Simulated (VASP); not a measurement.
# SrTl: single point with PBEsol

Crystal: SrTl.

```
Sr Tl
1.0
     4.13280    0.00000    0.00000
     0.00000    4.13280    0.00000
     0.00000    0.00000    3.83040
Sr Tl
1 1
Cartesian
  0.0000 0.0000 0.0000
  2.0664 2.0664 1.9152
```

This cell differs from its parent crystal: strain +0.025 along x and y, -0.050 along z.

```yaml
Program: VASP 6.6.1
Task: single point
Functional: PBEsol
Potentials_or_basis: VASP PAW PBE potentials, release 64 (Sr_sv, Tl_d)
Cutoff: 520 eV
k_mesh: 12 × 12 × 12
Occupations: gaussian, width 0.15 eV
Spin: no spin polarisation
```

```
Pressure : -0.2 GPa
```

Stress tensor (GPa, compression positive):
```
-0.75  0.00  0.00
 0.00 -0.75  0.00
 0.00  0.00  0.85
```

Levels at points of the mesh, in eV from the Fermi level:
```
           k point  band 10  band 11  band 12  band 13  band 14  band 15
(0.00, 0.00, 0.00)    -7.91     1.19     1.20     2.51     2.51     3.77
(0.50, 0.00, 0.00)    -6.50    -3.03     1.25     1.52     2.32     5.24
(0.50, 0.50, 0.00)    -6.21    -0.93    -0.93     0.71     4.15     4.15
(0.00, 0.00, 0.50)    -6.10    -2.89     1.38     1.38     1.75     4.90
(0.50, 0.00, 0.50)    -5.81    -0.91    -0.58     1.10     3.37     3.72
(0.50, 0.50, 0.50)    -4.65    -1.47    -1.42    -1.42     4.36     4.36
```

It took 64 s on 1 thread of Intel(R) Xeon(R) 6975P-C (Granite Rapids), with other jobs on the host, peak memory 0.35 GiB.

Caveat: the cell differs from its parent crystal (strain +0.025 along x and y, -0.050 along z); the PAW data sets were made with another functional, which shifts forces and pressure a little; spin-orbit coupling is left out, which moves the levels of the heavy elements.
